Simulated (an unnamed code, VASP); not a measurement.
## AlCo: VASP beside the unnamed code

One calculation is typed for both programs; each brings its own data sets. How far apart do they land? The cell is taken from a series of runs on this material, whose earlier steps may have relaxed, scaled, displaced or heated it; both programs get it as it stands.

Program: the unnamed code. Level of theory: plane waves, with VASP 6.6.1 beside it; LDA. Results are calculated unless marked as measured.

**1. The starting structure**

Symmetry: P4/mmm, No. 123, tetragonal system. Conventional cell: a = 2.802 Å, b = 2.802 Å, c = 2.765 Å, α = 90.00°, β = 90.00°, γ = 90.00°. Nearest to Al lie 8 Co at 2.42 Å. Co has 8 Al at 2.42 Å nearest. Farther neighbours are not listed.

**2. The unnamed code: zone-centre phonons, LDA**

The unnamed code runs on its PAW soft_1 files.

Second derivatives magnify differences that forces hide, and they need a tight electronic threshold.

Input file input.yaml:

```yaml
crystal:
  lattice:
    - [2.8016990744, 0.0, 0.0]
    - [0.0, 2.8016990744, 0.0]
    - [0.0, 0.0, 2.7654008692]
  atoms:
    - { symbol: Al, position: [0.0, 0.0, 0.0] }
    - { symbol: Co, position: [0.5, 0.5, 0.5] }
kpoints:
  mp_grid: { grid: [16, 16, 16] }
hamiltonian:
  xc: lda
  pseudopotentials: { kind: paw, paw: { folder: soft_1 }, xc_functional: pbe }
scf:
  occupations: { method: methfessel_paxton, width: 0.2 }
output:
  eigenvalues: true
phonons:
  method: dfpt
```

On the command line:

```sh
$ dft run input.yaml --threads 4 --pin off --max-ram 10240MiB --backend cpu --events-out ev --progress --plain --runs-dir out
```

Numbers of over 12 decimals in the logs are rounded to 6 here.

The program printed:

```text
zone centre: on kpoints.mp_grid the ground state, and the responses unless they are solved on pairs of k-points, stand on 729 of the mesh's 4096 k-points, reduced under 8 symmetry operations, with k and −k counted as one. Each operation leaves every solved displacement unchanged or reverses it
Engine: dft, aarch64-unknown-linux-gnu
Pseudopotentials: kind: paw
Pseudopotential: Al, paw, valence charge 3, recommended cutoff 420 eV (normal), soft_1/Al.paw
Pseudopotential: Co, paw, valence charge 17, recommended cutoff 420 eV (normal), soft_1/Co.paw
Functional definition: SPW92
  exchange = slater_x
  correlation = pw_c
Crystal: 2 atoms, lattice volume = 21.707 Å³
Basis set: ecut = 420 eV, 437 PW (Γ), exchange–correlation on 40×40×40 points (8 copies of the dense FFT grid, shifted against one another)
Bands: 14, of which v1, the nominal top of the filled ones, is band 10 counted from 1 (9 counted from 0)
Symmetry: 16 space group operations
k-points: 729 of 4096 (irreducible under 8 space group operations)
Non-local potential: Al, projectors of the file, l = 0: 2, l = 1: 2, l = 2: 1
Non-local potential: Co, projectors of the file, l = 0: 3, l = 1: 2, l = 2: 3, l = 3: 1
PAW form: soft (Blöchl's): semilocal exchange-correlation on the pseudo side does not see the compensation charge
PAW frozen core: Al, regenerated for the run's functional, and the local potential with it (the file was generated under x = pbe(κ = 0.804, μ = 0.219515), c = pbe(β = 0.066725))
PAW frozen core: Co, regenerated for the run's functional, and the local potential with it (the file was generated under x = pbe(κ = 0.804, μ = 0.219515), c = pbe(β = 0.066725))
PAW one-centre angular grid: Al, 110 points (default); XC on 64 Gauss nodes
PAW one-centre angular grid: Co, 590 points (default); XC on 64 Gauss nodes
Initial density: superposition of atomic densities (chi_scale 0.1, normalization cell, long waves kept (reshape's long-wave potential 0.00 eV rms))
Initial wavefunctions: pseudopotential atomic-orbital guess
Functional: x = slater, c = lda
SCF iter   1: F=—  HF=-5577.246225 eV  |F-HF|=—  |Δ(HF+E_count)|=         —  Δρ=6.92e-2  dr2=9.19e-1  ethr=3.10e-3  ⟨swp⟩=4.1  Hψ=46518  notcnv=0
preconditioner: auto → none  [metal: Δε(μ)=0.002 eV  Ē_g=8.954 eV  σ=0.200 eV  W_gap=0.01  n_scr=6 (ndim 8)  ℏωp=27.6 eV  f_vac=0.000  D(μ)=0.88/eV (n_scr^D=6)  sad-step TF]
SCF iter   2: F=—  HF=-5577.207461 eV  |F-HF|=—  |Δ(HF+E_count)|=   3.88e-2  S|Δr|=    0.00e0  Δρ=7.77e-2  dr2=1.16e0  ethr=3.10e-3  ⟨swp⟩=1.0  Hψ=16040  notcnv=0
SCF iter   3: F=—  HF=-5577.007454 eV  |F-HF|=—  |Δ(HF+E_count)|=   2.00e-1  S|Δr|=    0.00e0  Δρ=1.43e-2  dr2=3.68e-2  ethr=3.10e-3  ⟨swp⟩=2.3  Hψ=14625  notcnv=0
SCF iter   4: F=—  HF=-5576.999409 eV  |F-HF|=—  |Δ(HF+E_count)|=   8.04e-3  S|Δr|=    0.00e0  Δρ=1.53e-3  dr2=3.32e-4  ethr=1.84e-4  ⟨swp⟩=1.1  Hψ=15681  notcnv=0  defer=16
SCF iter   5: F=—  HF=-5576.999352 eV  |F-HF|=—  |Δ(HF+E_count)|=   5.75e-5  S|Δr|=    0.00e0  Δρ=2.34e-4  dr2=5.78e-6  ethr=1.66e-6  ⟨swp⟩=2.1  Hψ=13996  notcnv=0  defer=16
SCF iter   6: F=—  HF=-5576.999343 eV  |F-HF|=—  |Δ(HF+E_count)|=   8.72e-6  S|Δr|=    0.00e0  Δρ=2.40e-5  dr2=6.82e-8  ethr=2.89e-8  ⟨swp⟩=2.8  Hψ=17838  notcnv=0  defer=16
SCF iter   7: F=—  HF=-5576.999344 eV  |F-HF|=—  |Δ(HF+E_count)|=   1.32e-6  S|Δr|=    0.00e0  Δρ=4.79e-6  dr2=1.27e-9  ethr=3.41e-10  ⟨swp⟩=2.5  Hψ=16178  notcnv=0  defer=16
SCF iter   8: F=—  HF=-5576.999344 eV  |F-HF|=—  |Δ(HF+E_count)|=   1.14e-9  S|Δr|=    0.00e0  Δρ=4.31e-7  dr2=2.74e-11  ethr=6.34e-12  ⟨swp⟩=2.4  Hψ=17366  notcnv=0  defer=16
SCF iter   9: F=-5576.999344 eV  HF=-5576.999344 eV  |F-HF|=2.73e-12  |Δ(HF+E_count)|=  4.55e-12  S|Δr|=    0.00e0  Δρ=3.00e-8  dr2=2.13e-13  ethr=1.00e-12  ⟨swp⟩=5.1  Hψ=40381  notcnv=0
SCF 1 converged in 9 iterations: F = -5576.999344 eV  dr2 = 2.13e-13
  greatest PAW one-centre occupation: 1.001 electrons in one spin orbital (limit 2), on the Co atom at site 1 (counted from 0), in its partial waves of l = 1
DFPT response loops at Γ: preconditioner auto → Kerker (q_TF=auto, 2.691 Å⁻¹) (partly filled bands, converged f_vac=0.000); β = 1.00, the filter's whole step (`scf.mixing.beta` (0.50) is not read by the response loops under this deck's `scf.mixing.preconditioner`; to damp them name `kerker` or `kerker_dos`, under which they read `scf.mixing.beta`, and type it under 1.00, their step now; both keys bind the ground state too); Broyden in place of MSR1
SCF converged after 9 iterations
Stability not checked: this state was not tested for a lower state beside it, because cold or Methfessel-Paxton smearing, or corrected tetrahedra, fill the levels in a way that the test cannot read (fill_not_monotonic; see scf.lower_state_search)
Free energy (F): -5576.999344 eV
Harris-Foulkes:  -5576.999344 eV  (|F-HF|=2.73e-12)
Internal energy: -5577.000686 eV  (E = F + TS)
E sigma→0 (E₀):  -5576.999680 eV
Entropy (-TS):   0.001342 eV (0.671 meV/atom)
Fermi energy:    15.275722 eV
Step filling:    the computed levels leave a gap of 0.0003 eV = 0.0 smearing widths at the electron count; against every level under it full and every level over it empty, smearing changes F+E_penalty+E_count by +0.462 meV and its σ→0 estimate by +0.127 meV
--- Per-component energies (eV) ---
  E_band       = -267.212772
  E_kinetic    = 324.984460
  E_local      = -3418.489764  (includes V_loc(G=0)·N_el)
  E_nonlocal   = 453.824968
  E_hartree    = 1547.077041
  E_xc         = -132.555061
  E_vxc        = -152.407848  (∫ρ·V_xc dr)
  E_paw        = -1959.008794  (= ΣΔE_a)
  E_vpaw       = -569.278664  (= ΣTr[D̂ρ^β])
  E_aug_tail   = -0.000033  (compensation charges beyond the density's cutoff)
  E_ewald      = -2393.307471
  E_core_change = 0.473968  (= ΣΔE_core)
  E_smearing   = 0.001342  (= −TS)
  E_closure    = 0.000000  (closes the sum)
  Σ components = -5576.999344   (vs F -5576.999344, Δ=0.00e0)
--- Band table (eV; the first three rows and the last of 729) ---
  k-point 0: bands = [... 6 lower, 11.9797, 14.3497, 14.4067, 14.4067, 21.3585, 21.3585, 21.8562, 24.2684]
  k-point 1: bands = [... 6 lower, 11.9796, 14.3549, 14.3594, 14.3594, 21.0337, 21.4697, 21.4697, 24.2541]
  k-point 2: bands = [... 6 lower, 12.0470, 14.2300, 14.2300, 14.3697, 19.6201, 21.7916, 21.7916, 24.2117]
  k-point 728: bands = [... 6 lower, 11.0437, 14.9975, 15.0503, 17.6424, 17.6424, 17.6953, 19.8885, 20.9321]
--- Phonons (Γ-DFPT): 4 representative perturbations + reference, on 729 of 4096 k-points (Σ response iterations 12) ---
  k mesh reduced under 8 symmetry operations, with k and −k counted as one. Each operation leaves every solved displacement unchanged or reverses it
  ASR residual: 1.648e-5 → 0.000e0 eV/Å²; symmetrization residual: 1.221e-6 eV/Å²
  ASR residual per site (eV/Å²): 2.66e-6 1.65e-5
  Γ frequencies (cm⁻¹): 0.00 0.00 0.00 347.92 348.52 348.52
  non-analytic LO–TO correction: not included (Born effective charges unavailable; polar crystals: no LO–TO splitting at Γ)
```

Run time: 18 s. Hardware: 4 threads of Arm Neoverse V2, shared host; peak memory 0.92 GiB.

Reading the cycles: dr2 is the Hartree energy of the density residual (eV), the measure of convergence; HF is the Harris–Foulkes estimate of the energy, which meets the free energy F at convergence.

[end of part 1 of 2]

[Lines on the potential files, build, host, timing and source positions are cut from VASP's logs without a mark.]

[Logs are printed without paths, hosts, clocks, repeated set-up lines and the standing remarks that a program may print on its own settings, such as how far it seeks lower states.]

[Hosts, paths, dates, database ids (printed as entryN), source tags and the programs' standing remarks are cut or masked in the printed files.]

[VASP runs that did not converge can be left out without a line of their own.]
